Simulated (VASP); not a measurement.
# K2RbYF6 (Fm-3m) in VASP: a series of runs, part 2 of 2

VASP 6.6.1. The steps go on from the part before.

## (4) Relaxation of cell and atoms, PBEsol

This run uses another cell than the first one, of 22.66 Å³/atom.

INCAR reads:

```
SYSTEM = K2RbYF6
ALGO = Normal
EDIFF = 1E-6
EDIFFG = -0.005
ENCUT = 600
GGA = PS
IBRION = 2
ISIF = 3
ISMEAR = 0
LASPH = .True.
LCHARG = .False.
LREAL = .False.
LWAVE = .False.
NELM = 100
NSW = 100
PREC = Accurate
SIGMA = 0.02
```

KPOINTS reads:

```
k-points
0
Gamma
  4 4 4
  0 0 0
```

POSCAR reads:

```
K2RbYF6
1.0
    0.0000000000      4.8389800000      4.8389800000
    4.8389800000      0.0000000000      4.8389800000
    4.8389800000      4.8389800000      0.0000000000
K Rb Y F
2 1 1 6
Direct
    0.7500000000      0.7500000000      0.7500000000
    0.2500000000      0.2500000000      0.2500000000
    0.5000000000      0.5000000000      0.5000000000
    0.0000000000      0.0000000000      0.0000000000
    0.7744380000      0.2255620000      0.2255620000
    0.2255620000      0.2255620000      0.7744380000
    0.2255620000      0.7744380000      0.7744380000
    0.2255620000      0.7744380000      0.2255620000
    0.7744380000      0.2255620000      0.7744380000
    0.7744380000      0.7744380000      0.2255620000
```

Potentials or basis: VASP PAW PBE potentials, release 64 (K_sv, Rb_sv, Y_sv, F).

Launch:

```
cat potpaw_PBE.64/K_sv/POTCAR potpaw_PBE.64/Rb_sv/POTCAR potpaw_PBE.64/Y_sv/POTCAR potpaw_PBE.64/F/POTCAR > POTCAR
mpirun -np 1 vasp_std > vasp.out
```

OUTCAR:

```text
SYSTEM = K2RbYF6
   EDIFF = 1E-6
   EDIFFG = -0.005
   ENCUT = 600
   GGA = PS
   IBRION = 2
   ISIF = 3
   ISMEAR = 0
   LASPH = .True.
   LREAL = .False.
   NELM = 100
   NSW = 100
   PREC = Accurate

 ion  position               nearest neighbor table
   1  0.750  0.750  0.750-   3 4.19   3 4.19   3 4.19   3 4.19
   2  0.250  0.250  0.250-   3 4.19   3 4.19   3 4.19   3 4.19
   3  0.500  0.500  0.500-   5 2.66   6 2.66   7 2.66   8 2.66   9 2.66  10 2.66   1 4.19   2 4.19
                             2 4.19   2 4.19   2 4.19   1 4.19   1 4.19   1 4.19   4 4.84   4 4.84
   4  0.000  0.000  0.000-   5 2.18   6 2.18   7 2.18   8 2.18   9 2.18  10 2.18   3 4.84   3 4.84
                             3 4.84   3 4.84   3 4.84   3 4.84
   5  0.774  0.226  0.226-   4 2.18   3 2.66
   6  0.226  0.226  0.774-   4 2.18   3 2.66
   7  0.226  0.774  0.774-   4 2.18   3 2.66
   8  0.226  0.774  0.226-   4 2.18   3 2.66
   9  0.774  0.226  0.774-   4 2.18   3 2.66
  10  0.774  0.774  0.226-   4 2.18   3 2.66

  LATTYP: Found a face centered cubic cell.
 ALAT       =     9.6779600000

  Lattice vectors:

 A1 = (   0.0000000000,   4.8389800000,   4.8389800000)
 A2 = (   4.8389800000,   0.0000000000,   4.8389800000)
 A3 = (   4.8389800000,   4.8389800000,   0.0000000000)

Analysis of symmetry for initial positions (statically):
=====================================================================
 Subroutine PRICEL returns:
[... 165 lines left out ...]

 Free energy of the ion-electron system (eV)
  ---------------------------------------------------
  ext. energy  EPLUGINS =         0.00000000
  ---------------------------------------------------
  free energy    TOTEN  =       -53.99655675 eV

  energy without entropy =      -53.99655675  energy(sigma->0) =      -53.99655675

------------------------ aborting loop because EDIFF is reached ----------------------------------------

  FORCE on cell =-STRESS in cart. coord.  units (eV):
  Direction    XX          YY          ZZ          XY          YZ          ZX
  --------------------------------------------------------------------------------------
  -------------------------------------------------------------------------------------
  Total       -2.9861671     -2.9861671     -2.9861671     -0.0000000     -0.0000000      0.0000000
  in kB      -21.1121862    -21.1121862    -21.1121862     -0.0000000     -0.0000000      0.0000000
  external PRESSURE =     -21.1121862 kB  Pullay stress =       0.0000000 kB
[... 207 lines left out ...]
--------------------------------------- Ionic step        6  -------------------------------------------

 number of electron      80.0000012 magnetization

 Free energy of the ion-electron system (eV)
  ---------------------------------------------------
  ext. energy  EPLUGINS =         0.00000000
  ---------------------------------------------------
  free energy    TOTEN  =       -54.08119451 eV

  energy without entropy =      -54.08119451  energy(sigma->0) =      -54.08119451

 E-fermi :  -3.0669     XC(G=0):  -7.9648

 val. band max:       -3.2451011121   @ k =  -0.2500   0.5000   0.2500
 cond. band min:       2.3533301147   @ k =   0.0000   0.0000   0.0000
 fundamental gap:      5.5984312268
 Fermi energy:        -3.0668700849

 k-point     1 :       0.0000    0.0000    0.0000
  band No.  band energies     occupation
      1     -40.7884      2.00000
      2     -30.3936      2.00000
      3     -30.3901      2.00000
      4     -24.8855      2.00000
      5     -23.2062      2.00000
      6     -23.2062      2.00000
[... 434 lines left out ...]
  FREE ENERGIE OF THE ION-ELECTRON SYSTEM (eV)
  ---------------------------------------------------
  free  energy   TOTEN  =       -54.0811945098 eV

  energy  without entropy=      -54.0811945098  energy(sigma->0) =      -54.08119451

 reached required accuracy - stopping structural energy minimisation
```

CONTCAR:

```text
K2RbYF6
   1.00000000000000
     0.0000000000000000    4.7442911062489950    4.7442911062489950
     4.7442911062489950    0.0000000000000000    4.7442911062489950
     4.7442911062489950    4.7442911062489950   -0.0000000000000000
  K               Rb              Y               F
     2     1     1     6
Direct
     0.7500000000000000    0.7500000000000000    0.7500000000000000
     0.2500000000000000    0.2500000000000000    0.2500000000000000
     0.5000000000000000    0.5000000000000000    0.5000000000000000
     0.0000000000000000    0.0000000000000000    0.0000000000000000
     0.7737494685599453    0.2262505314400545    0.2262505314400545
     0.2262505314400545    0.2262505314400545    0.7737494685599453
     0.2262505314400545    0.7737494685599453    0.7737494685599453
     0.2262505314400545    0.7737494685599453    0.2262505314400545
     0.7737494685599453    0.2262505314400545    0.7737494685599453
     0.7737494685599453    0.7737494685599453    0.2262505314400545

  0.00000000E+00  0.00000000E+00  0.00000000E+00
  0.00000000E+00  0.00000000E+00  0.00000000E+00
  0.00000000E+00  0.00000000E+00  0.00000000E+00
  0.00000000E+00  0.00000000E+00  0.00000000E+00
  0.00000000E+00  0.00000000E+00  0.00000000E+00
  0.00000000E+00  0.00000000E+00  0.00000000E+00
  0.00000000E+00  0.00000000E+00  0.00000000E+00
  0.00000000E+00  0.00000000E+00  0.00000000E+00
  0.00000000E+00  0.00000000E+00  0.00000000E+00
  0.00000000E+00  0.00000000E+00  0.00000000E+00
```

Wall time 8.8 min (1 thread of Intel Xeon Platinum 8488C (Sapphire Rapids), shared host); peak memory 0.55 GiB.

Results:

- Free energy: -54.0812 eV
- Relaxed volume: 21.36 Å³/atom
- Relaxed cell: a = 6.709 Å, b = 6.709 Å, c = 6.709 Å, α = 60.00°, β = 60.00°, γ = 60.00°
- Space group after relaxing (to 0.1 Å): Fm-3m (No. 225)
- Energy gained by relaxing: 8.5 meV/atom
- Ionic steps: 6
- Pressure after relaxing: 0.0 GPa
- Band gap on the k mesh: 5.60 eV (least direct gap 5.61 eV)

The path:
```tsv
step	energy change (eV)	largest force (eV/Å)	pressure (GPa)	volume (Å³)
1	0.0000	0.2911	-2.11	226.62
2	-0.0691	0.2502	0.00	216.96
3	-0.0702	0.1845	-0.27	218.01
4	-0.0795	0.1117	-0.16	216.20
5	-0.0845	0.0158	0.03	213.16
6	-0.0846	0.0018	0.00	213.57
```

Final structure:
```yaml
crystal:
  lattice:
    - [0.00000, 4.74429, 4.74429]
    - [4.74429, 0.00000, 4.74429]
    - [4.74429, 4.74429, 0.00000]
  atoms:
    - { symbol: K, position: [0.75000, 0.75000, 0.75000] }
    - { symbol: K, position: [0.25000, 0.25000, 0.25000] }
    - { symbol: Rb, position: [0.50000, 0.50000, 0.50000] }
    - { symbol: Y, position: [0.00000, 0.00000, 0.00000] }
    - { symbol: F, position: [0.77375, 0.22625, 0.22625] }
    - { symbol: F, position: [0.22625, 0.22625, 0.77375] }
    - { symbol: F, position: [0.22625, 0.77375, 0.77375] }
    - { symbol: F, position: [0.22625, 0.77375, 0.22625] }
    - { symbol: F, position: [0.77375, 0.22625, 0.77375] }
    - { symbol: F, position: [0.77375, 0.77375, 0.22625] }
```

Caveat: the PAW data sets were made with another functional, which shifts forces and pressure a little.

## (5) Overview

```tsv
task	cell	cutoff (eV)	smearing	gap on the mesh (eV)	pressure (GPa)	largest force (eV/Å)
single point	a = 6.720 Å, angles 60.0°, 10 atoms, atomic positions A	520	gaussian 0.05 eV	5.59	0.0	0.01
single point	a = 6.720 Å, angles 60.0°, 10 atoms, atomic positions A	520	gaussian 0.02 eV	5.59	0.0	0.01
relaxation of cell and atoms	relaxed from a = 6.843 Å, angles 60.0°, 10 atoms, atomic positions B	600	gaussian 0.02 eV	5.60	0.0	-
```

Alike in all rows: level PBEsol; potentials or basis VASP PAW PBE potentials, release 64 (K_sv, Rb_sv, Y_sv, F); no spin polarisation; k mesh 4 × 4 × 4.

Caveats: the PAW data sets were made with another functional, which shifts forces and pressure a little.

Total energies depend on the potentials used, so only differences within one code and one set of settings carry meaning.
